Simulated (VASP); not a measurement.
## CuS: single point with PBEsol

The system is CuS.

```
Cu S
1.0
     0.00000    2.43990    2.43990
     2.43990    0.00000    2.43990
     2.43990    2.43990    0.00000
Cu S
1 1
Direct
  0.00000 0.00000 0.00000
  0.50000 0.50000 0.50000
```

Measurements of this composition are mostly on another form, of space group No. 194.

```yaml
Program: VASP 6.6.1
Task: single point
Functional: PBEsol
Potentials_or_basis: VASP PAW PBE potentials, release 54 (Cu, S)
Cutoff: 520 eV
k_mesh: 9 × 9 × 9
Occupations: gaussian, width 0.1 eV
Spin: no spin polarisation
Further_INCAR_settings: ALGO = Fast; EDIFF = 1e-06
```

```yaml
Pressure: -5.0 GPa
Band_gap_on_the_k_mesh: none (metal or under the smearing width)
```

Levels at points of the mesh, in eV from the Fermi level:
```
           k point  band 6  band 7  band 8  band 9  band 10  band 11  band 12
(0.00, 0.00, 0.00)   -2.94   -0.83   -0.83   -0.83     3.66     9.66     9.66
```

Run time: 13 s on 1 thread of Intel(R) Xeon(R) Platinum 8488C (Sapphire Rapids), on a shared host, peak memory 0.15 GiB.

Caveat: the PAW data sets were made with another functional, which shifts forces and pressure a little; the run has no spin polarisation. With open d or f shells a metallic result of PBEsol can be an artefact of self-interaction; +U or a hybrid may open a gap.
